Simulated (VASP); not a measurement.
# GaAs (F-43m) in VASP: a series of runs

The runs below take GaAs through xc static, with LDA (VWN5).

Everything below comes from runs of VASP 6.6.1. Logs are shortened: lines on timing, memory, paths and dates and some standing lists are left out, and cuts for length are marked.

## Step 1: The undisturbed crystal

The structure is cubic, space group F-43m (No. 216). The conventional cell has a = 5.654 Å, b = 5.654 Å, c = 5.654 Å, α = 90.00°, β = 90.00°, γ = 90.00°. As (site symmetry -43m) is surrounded by 4 Ga at 2.45 Å. Ga (site symmetry -43m) has 4 As at 2.45 Å as nearest neighbours.

## Step 2: Xc static, LDA (VWN5) (ENCUT = 350; last atom moved by 0.05 Å along a1+a2+a3)

Contents of POSCAR.step1:

```
GaAs
1.0
    0.0000000000      2.8548404342      2.8548404342
    2.8548404342      0.0000000000      2.8548404342
    2.8548404342      2.8548404342      0.0000000000
As Ga
1 1
Direct
    0.7500000000      0.7500000000      0.7500000000
    0.0000000000      0.0000000000      0.0000000000
```

Contents of POSCAR.step2:

```
GaAs
1.0
    0.0000000000      2.8268500000      2.8268500000
    2.8268500000      0.0000000000      2.8268500000
    2.8268500000      2.8268500000      0.0000000000
As Ga
1 1
Direct
    0.7500000000      0.7500000000      0.7500000000
    0.0051059500      0.0051059500      0.0051059500
```

Contents of INCAR:

```
SYSTEM = GaAs
PREC = Accurate
ENCUT = 350
EDIFF = 1E-7
ISMEAR = 0
SIGMA = 0.02
LREAL = .False.
LASPH = .True.
GGA_COMPAT = .False.
ALGO = Normal
NELM = 150
ISIF = 2
LWAVE = .False.
LCHARG = .False.
GGA = VW
NBANDS = 16
KPAR = 2
```

Contents of KPOINTS:

```
Automatic mesh
0
Gamma
  5 5 5
  0 0 0
```

Potentials or basis: VASP PAW LDA potentials, release 64 (As, Ga_d).

Started as:

```bash
$ cat potpaw_LDA.64/As/POTCAR potpaw_LDA.64/Ga_d/POTCAR > POTCAR
$ cp POSCAR.step1 POSCAR
$ mpirun -np 2 vasp_std > vasp.out
$ rm WAVECAR CHG
$ cp POSCAR.step2 POSCAR
$ mpirun -np 2 vasp_std > vasp.out
```

OUTCAR:

```text
SYSTEM = GaAs
   PREC = Accurate
   ENCUT = 350
   EDIFF = 1E-7
   ISMEAR = 0
   LREAL = .False.
   LASPH = .True.
   NELM = 150
   ISIF = 2
   GGA = VW

 Found     19 irreducible k-points:

 Following reciprocal coordinates:
            Coordinates               Weight
  0.000000  0.000000  0.000000      1.000000
  0.200000  0.000000  0.000000      6.000000
  0.200000  0.200000  0.200000      2.000000
  0.400000  0.000000  0.000000      6.000000
  0.400000  0.400000  0.400000      2.000000
  0.200000  0.200000  0.000000      6.000000
   k-points           NKPTS =     19   k-points in BZ     NKDIM =     19   number of bands    NBANDS=     16
   number of dos      NEDOS =    301   number of ions     NIONS =      2
   total plane-waves  NPLWV =  13824
   dimension x,y,z NGX =    24 NGY =   24 NGZ =   24
   dimension x,y,z NGXF=    48 NGYF=   48 NGZF=   48
   ions per type =               1   1
   NGX,Y,Z   is equivalent  to a cutoff of   9.98,  9.98,  9.98 a.u.
   NGXF,Y,Z  is equivalent  to a cutoff of  19.96, 19.96, 19.96 a.u.
 SYSTEM =  GaAs
   PREC   = accura    normal or accurate (medium, high low for compatibility)
   ISTART =      0    job   : 0-new  1-cont  2-samecut
   ICHARG =      2    charge: 1-file 2-atom 10-const
   ISPIN  =      1    spin polarized calculation?
   LNONCOLLINEAR =      F non collinear calculations
   LSORBIT =      F    spin-orbit coupling
   LASPH  =      T    aspherical Exc in radial PAW
   ENCUT  =  350.0 eV  25.72 Ry    5.07 a.u.   6.10  6.10  6.10*2*pi/ulx,y,z
   NELM   =    150;   NELMIN=  2; NELMDL= -5     # of ELM steps
   EDIFF  = 0.1E-06   stopping-criterion for ELM
   LREAL  =      F    real-space projection
   EDIFFG = 0.1E-05   stopping-criterion for IOM
   NSW    =      0    number of steps for IOM
   IBRION =     -1    ionic relax: 0-MD 1-quasi-New 2-CG
   NFREE  =      0    steps in history (QN), initial steepest desc. (CG)
   ISIF   =      2    stress and relaxation
   ISYM   =      2    0-nonsym 1-usesym 2-fastsym
   POTIM  = 0.5000    time-step for ionic-motion
   TEBEG  =    0.0;   TEEND  =   0.0 temperature during run

   SCALEE = 1.0000    scale energy and forces
   PSTRESS=    0.0 pullay stress
   NELECT =      18.0000    total number of electrons
   NUPDOWN=      -1.0000    fix difference up-down
   EMIN   =  10.00;   EMAX   =-10.00  energy-range for DOS
   EFERMI =   0.00;   METHOD = LEGACY
   ISMEAR =     0;   SIGMA  =   0.02  broadening in eV -4-tet -1-fermi 0-gaus
   EFERMI_NEDOS =   21; number of points for ismear=-14 and -15
   IALGO  =     38    algorithm
   IMIX   =      4    mixing-type and parameters
     AMIX     =   0.40;   BMIX     =  1.00
     AMIX_MAG =   1.60;   BMIX_MAG =  1.00
  volume/ion in A,a.u.               =      22.59       152.44
  Fermi-wavevector in a.u.,A,eV,Ry     =   1.204628  2.276417 19.743799  1.451128
  Thomas-Fermi vector in A             =   2.340347
   LORBIT       =      0    0 simple, 1 ext, 2 COOP (PROOUT), +10 PAW based schemes
   GGA     = VW    functional components
   LHFCALC =     F    Hartree Fock is set to
   AEXX    =    0.0000 exact exchange contribution
   IVDW    =     0    specifies the selected vdW correction
   LEPSILON=     F    determine dielectric tensor
   LRPA    =     F    only Hartree local field effects (RPA)

   CSHIFT  =0.1000    complex shift for real part using Kramers Kronig

   OMEGAMAX=  -1.0    maximum frequency
 non-spin polarized calculation
 Gauss-broadening in eV      SIGMA  =   0.02
  energy-cutoff  :      350.00
  volume of cell :       45.18
 maximum number of plane-waves:       685
   NGX = 13   NGY = 13   NGZ = 13

 number of electron      17.9999996 magnetization

 Free energy of the ion-electron system (eV)
  ---------------------------------------------------
  ext. energy  EPLUGINS =         0.00000000
  ---------------------------------------------------
  free energy    TOTEN  =        -9.45877467 eV

  energy without entropy =       -9.45877451  energy(sigma->0) =       -9.45877459

 E-fermi :   4.0331     XC(G=0):  -9.8993

 val. band max:        3.9800953779   @ k =   0.0000   0.0000   0.0000
 cond. band min:       4.0861128113   @ k =   0.0000   0.0000   0.0000
 fundamental gap:      0.1060174333
 Fermi energy:         4.0331040129

 k-point     1 :       0.0000    0.0000    0.0000
  band No.  band energies     occupation
      1     -11.1582      2.00000
      2     -11.1582      2.00000
      3     -11.1510      2.00000
      4     -11.0781      2.00000
      5     -11.0781      2.00000
      6      -8.9759      2.00000
[... 8 lines left out ...]
     15      13.9785      0.00000
     16      13.9785      0.00000

 k-point     2 :       0.2000    0.0000    0.0000
  band No.  band energies     occupation
      1     -11.1871      2.00000
      2     -11.1496      2.00000
      3     -11.1429      2.00000
      4     -11.0784      2.00000
      5     -11.0782      2.00000
      6      -8.5208      2.00000
[... 8 lines left out ...]
     15      12.7070      0.00000
     16      12.7854      0.00000

 k-point     3 :       0.2000    0.2000    0.2000
  band No.  band energies     occupation
      1     -11.1810      2.00000
      2     -11.1511      2.00000
      3     -11.1511      2.00000
      4     -11.0780      2.00000
      5     -11.0780      2.00000
      6      -8.5304      2.00000
[... 8 lines left out ...]
     15      12.8155      0.00000
     16      12.8155      0.00000

 k-point     4 :       0.4000    0.0000    0.0000
  band No.  band energies     occupation
      1     -11.2269      2.00000
      2     -11.1384      2.00000
      3     -11.1337      2.00000
      4     -11.0759      2.00000
      5     -11.0751      2.00000
      6      -7.4677      2.00000
[... 8 lines left out ...]
     15      14.2261      0.00000
     16      14.3687      0.00000

 k-point     5 :       0.4000    0.4000    0.4000
  band No.  band energies     occupation
      1     -11.2230      2.00000
      2     -11.1421      2.00000
      3     -11.1421      2.00000
      4     -11.0750      2.00000
      5     -11.0750      2.00000
      6      -7.5221      2.00000
[... 8 lines left out ...]
     15      14.4141      0.00000
     16      14.4141      0.00000

 k-point     6 :       0.2000    0.2000    0.0000
  band No.  band energies     occupation
      1     -11.2006      2.00000
      2     -11.1422      2.00000
      3     -11.1365      2.00000
      4     -11.0856      2.00000
      5     -11.0739      2.00000
      6      -8.3712      2.00000
[... 8 lines left out ...]
     15      13.9203      0.00000
     16      14.6222      0.00000

 [... further k-points ...]
[... 5 lines left out ...]
  --------------------------------------------------------------------------------------
  -------------------------------------------------------------------------------------
  Total       -0.5317925     -0.5317925     -0.5317925     -0.1641896     -0.1641896     -0.1641896
  in kB      -18.8588210    -18.8588210    -18.8588210     -5.8226137     -5.8226137     -5.8226137
  external PRESSURE =     -18.8588210 kB  Pullay stress =       0.0000000 kB

 VOLUME and BASIS-vectors are now :
 -----------------------------------------------------------------------------
  energy-cutoff  :      350.00
  volume of cell :       45.18
      direct lattice vectors                 reciprocal lattice vectors
     0.000000000  2.826850000  2.826850000    -0.176875321  0.176875321  0.176875321
     2.826850000  0.000000000  2.826850000     0.176875321 -0.176875321  0.176875321
     2.826850000  2.826850000  0.000000000     0.176875321  0.176875321 -0.176875321

 POSITION                                       TOTAL-FORCE (eV/Angst)
 -----------------------------------------------------------------------------------
      4.24027      4.24027      4.24027         0.242349      0.242349      0.242349
      0.02887      0.02887      0.02887        -0.242349     -0.242349     -0.242349
 -----------------------------------------------------------------------------------
    total drift:                               -0.000081     -0.000081     -0.000082

  FREE ENERGIE OF THE ION-ELECTRON SYSTEM (eV)
  ---------------------------------------------------
  free  energy   TOTEN  =        -9.4587746721 eV

  energy  without entropy=       -9.4587745115  energy(sigma->0) =       -9.45877459
```

Run time: 6.7 s. Hardware: 2 MPI ranks of Intel Xeon 6975P-C (Granite Rapids), shared host; peak memory 0.12 GiB.

These settings aren't checked as converged: the numbers below hold their error.

Results:

```
Free energy            : -9.4588 eV
Pressure               : -1.9 GPa
Largest force          : 0.420 eV/Å
Band gap on the k mesh : 0.11 eV, direct
```

Caveat: the cutoff is under 1.25 times the usual one of these potentials, so pressure, stress and relaxed cells hold a basis-set (Pulay) error.

## Step 3: Xc static, LDA (VWN5) (ENCUT = 400; last atom moved by 0.05 Å along a1+a2+a3)

POSCAR.step1 is that of step 2.

POSCAR.step2 is that of step 2.

Edit INCAR of step 2 so:

```diff
@@ -2,3 +2,3 @@
 PREC = Accurate
-ENCUT = 350
+ENCUT = 400
 EDIFF = 1E-7
```

KPOINTS is that of step 2.

Potentials or basis: VASP PAW LDA potentials, release 64 (As, Ga_d).

Started as:

```bash
$ cat potpaw_LDA.64/As/POTCAR potpaw_LDA.64/Ga_d/POTCAR > POTCAR
$ cp POSCAR.step1 POSCAR
$ mpirun -np 2 vasp_std > vasp.out
$ rm WAVECAR CHG
$ cp POSCAR.step2 POSCAR
$ mpirun -np 2 vasp_std > vasp.out
```

OUTCAR:

```text
SYSTEM = GaAs
   PREC = Accurate
   ENCUT = 400
   EDIFF = 1E-7
   ISMEAR = 0
   LREAL = .False.
   LASPH = .True.
   NELM = 150
   ISIF = 2
   GGA = VW

 Found     19 irreducible k-points:

 Following reciprocal coordinates:
            Coordinates               Weight
  0.000000  0.000000  0.000000      1.000000
  0.200000  0.000000  0.000000      6.000000
  0.200000  0.200000  0.200000      2.000000
  0.400000  0.000000  0.000000      6.000000
  0.400000  0.400000  0.400000      2.000000
  0.200000  0.200000  0.000000      6.000000
   k-points           NKPTS =     19   k-points in BZ     NKDIM =     19   number of bands    NBANDS=     16
   number of dos      NEDOS =    301   number of ions     NIONS =      2
   total plane-waves  NPLWV =  21952
   dimension x,y,z NGX =    28 NGY =   28 NGZ =   28
   dimension x,y,z NGXF=    56 NGYF=   56 NGZF=   56
   ions per type =               1   1
   NGX,Y,Z   is equivalent  to a cutoff of  11.64, 11.64, 11.64 a.u.
   NGXF,Y,Z  is equivalent  to a cutoff of  23.29, 23.29, 23.29 a.u.
 SYSTEM =  GaAs
   PREC   = accura    normal or accurate (medium, high low for compatibility)
   ISTART =      0    job   : 0-new  1-cont  2-samecut
   ICHARG =      2    charge: 1-file 2-atom 10-const
   ISPIN  =      1    spin polarized calculation?
   LNONCOLLINEAR =      F non collinear calculations
   LSORBIT =      F    spin-orbit coupling
   LASPH  =      T    aspherical Exc in radial PAW
   ENCUT  =  400.0 eV  29.40 Ry    5.42 a.u.   6.52  6.52  6.52*2*pi/ulx,y,z
   NELM   =    150;   NELMIN=  2; NELMDL= -5     # of ELM steps
   EDIFF  = 0.1E-06   stopping-criterion for ELM
   LREAL  =      F    real-space projection
   EDIFFG = 0.1E-05   stopping-criterion for IOM
   NSW    =      0    number of steps for IOM
   IBRION =     -1    ionic relax: 0-MD 1-quasi-New 2-CG
   NFREE  =      0    steps in history (QN), initial steepest desc. (CG)
   ISIF   =      2    stress and relaxation
   ISYM   =      2    0-nonsym 1-usesym 2-fastsym
   POTIM  = 0.5000    time-step for ionic-motion
   TEBEG  =    0.0;   TEEND  =   0.0 temperature during run

   SCALEE = 1.0000    scale energy and forces
   PSTRESS=    0.0 pullay stress
   NELECT =      18.0000    total number of electrons
   NUPDOWN=      -1.0000    fix difference up-down
   EMIN   =  10.00;   EMAX   =-10.00  energy-range for DOS
   EFERMI =   0.00;   METHOD = LEGACY
   ISMEAR =     0;   SIGMA  =   0.02  broadening in eV -4-tet -1-fermi 0-gaus
   EFERMI_NEDOS =   21; number of points for ismear=-14 and -15
   IALGO  =     38    algorithm
   IMIX   =      4    mixing-type and parameters
     AMIX     =   0.40;   BMIX     =  1.00
     AMIX_MAG =   1.60;   BMIX_MAG =  1.00
  volume/ion in A,a.u.               =      22.59       152.44
  Fermi-wavevector in a.u.,A,eV,Ry     =   1.204628  2.276417 19.743799  1.451128
  Thomas-Fermi vector in A             =   2.340347
   LORBIT       =      0    0 simple, 1 ext, 2 COOP (PROOUT), +10 PAW based schemes
   GGA     = VW    functional components
   LHFCALC =     F    Hartree Fock is set to
   AEXX    =    0.0000 exact exchange contribution
   IVDW    =     0    specifies the selected vdW correction
   LEPSILON=     F    determine dielectric tensor
   LRPA    =     F    only Hartree local field effects (RPA)

   CSHIFT  =0.1000    complex shift for real part using Kramers Kronig

   OMEGAMAX=  -1.0    maximum frequency
 non-spin polarized calculation
 Gauss-broadening in eV      SIGMA  =   0.02
  energy-cutoff  :      400.00
  volume of cell :       45.18
 maximum number of plane-waves:       869
 NGX is ok and might be reduce to    28
   NGX = 13   NGY = 13   NGZ = 13

 number of electron      17.9999996 magnetization

 Free energy of the ion-electron system (eV)
  ---------------------------------------------------
  ext. energy  EPLUGINS =         0.00000000
  ---------------------------------------------------
  free energy    TOTEN  =        -9.45795493 eV

  energy without entropy =       -9.45795478  energy(sigma->0) =       -9.45795485

 E-fermi :   4.0332     XC(G=0):  -9.8992

 val. band max:        3.9799826168   @ k =   0.0000   0.0000   0.0000
 cond. band min:       4.0863883822   @ k =   0.0000   0.0000   0.0000
 fundamental gap:      0.1064057654
 Fermi energy:         4.0331855190

 k-point     1 :       0.0000    0.0000    0.0000
  band No.  band energies     occupation
      1     -11.1672      2.00000
      2     -11.1672      2.00000
      3     -11.1601      2.00000
      4     -11.0871      2.00000
      5     -11.0871      2.00000
      6      -8.9758      2.00000
[... 8 lines left out ...]
     15      13.9784      0.00000
     16      13.9784      0.00000
[... 77 lines left out ...]
 k-point     6 :       0.2000    0.2000    0.0000
  band No.  band energies     occupation
      1     -11.2091      2.00000
      2     -11.1508      2.00000
      3     -11.1451      2.00000
      4     -11.0944      2.00000
      5     -11.0826      2.00000
      6      -8.3712      2.00000
[... 8 lines left out ...]
     15      13.9204      0.00000
     16      14.6222      0.00000

 [... further k-points ...]
[... 5 lines left out ...]
  --------------------------------------------------------------------------------------
  -------------------------------------------------------------------------------------
  Total       -0.5468428     -0.5468428     -0.5468428     -0.1641169     -0.1641169     -0.1641169
  in kB      -19.3925427    -19.3925427    -19.3925427     -5.8200363     -5.8200363     -5.8200363
  external PRESSURE =     -19.3925427 kB  Pullay stress =       0.0000000 kB

 VOLUME and BASIS-vectors are now :
 -----------------------------------------------------------------------------
  energy-cutoff  :      400.00
  volume of cell :       45.18
      direct lattice vectors                 reciprocal lattice vectors
     0.000000000  2.826850000  2.826850000    -0.176875321  0.176875321  0.176875321
     2.826850000  0.000000000  2.826850000     0.176875321 -0.176875321  0.176875321
     2.826850000  2.826850000  0.000000000     0.176875321  0.176875321 -0.176875321

 POSITION                                       TOTAL-FORCE (eV/Angst)
 -----------------------------------------------------------------------------------
      4.24027      4.24027      4.24027         0.242227      0.242227      0.242227
      0.02887      0.02887      0.02887        -0.242227     -0.242227     -0.242227
 -----------------------------------------------------------------------------------
    total drift:                                0.000180      0.000180      0.000180

  FREE ENERGIE OF THE ION-ELECTRON SYSTEM (eV)
  ---------------------------------------------------
  free  energy   TOTEN  =        -9.4579549310 eV

  energy  without entropy=       -9.4579547785  energy(sigma->0) =       -9.45795485
```

OSZICAR.step1:

```text
N       E                     dE             d eps       ncg     rms          rms(c)
DAV:   1     0.738513506864E+02    0.73851E+02   -0.78337E+03   328   0.132E+03
DAV:   2    -0.379434225283E+01   -0.77646E+02   -0.74467E+02   368   0.269E+02
DAV:   3    -0.959376272914E+01   -0.57994E+01   -0.57845E+01   384   0.617E+01
DAV:   4    -0.967638653520E+01   -0.82624E-01   -0.82616E-01   408   0.832E+00
DAV:   5    -0.967761696935E+01   -0.12304E-02   -0.12304E-02   400   0.902E-01    0.281E+00
DAV:   6    -0.948916577959E+01    0.18845E+00   -0.21795E-01   480   0.724E+00    0.163E+00
DAV:   7    -0.944851617584E+01    0.40650E-01   -0.64636E-02   376   0.166E+00    0.513E-01
DAV:   8    -0.944520347812E+01    0.33127E-02   -0.94285E-03   376   0.102E+00    0.987E-02
DAV:   9    -0.944519027945E+01    0.13199E-04   -0.72608E-04   416   0.342E-01    0.400E-02
DAV:  10    -0.944519810567E+01   -0.78262E-05   -0.40347E-05   440   0.600E-02    0.209E-02
DAV:  11    -0.944520392572E+01   -0.58201E-05   -0.71764E-06   360   0.406E-02    0.231E-03
DAV:  12    -0.944520378993E+01    0.13579E-06   -0.51521E-07   360   0.100E-02    0.177E-03
DAV:  13    -0.944520379347E+01   -0.35379E-08   -0.86940E-08   296   0.217E-03
   1 F= -.94452038E+01 E0= -.94451858E+01  d E =-.360707E-04
```

Wall time 8.3 s (2 MPI ranks of Intel Xeon 6975P-C (Granite Rapids), shared host); peak memory 0.13 GiB.

The run converged, but some of its settings lie outside the range that counts as converged, so its numbers aren't taken as properties of the crystal.

Results:

```yaml
Free_energy: -9.4580 eV
Pressure: -1.9 GPa
Largest_force: 0.420 eV/Å
Band_gap_on_the_k_mesh: 0.11 eV, direct
```
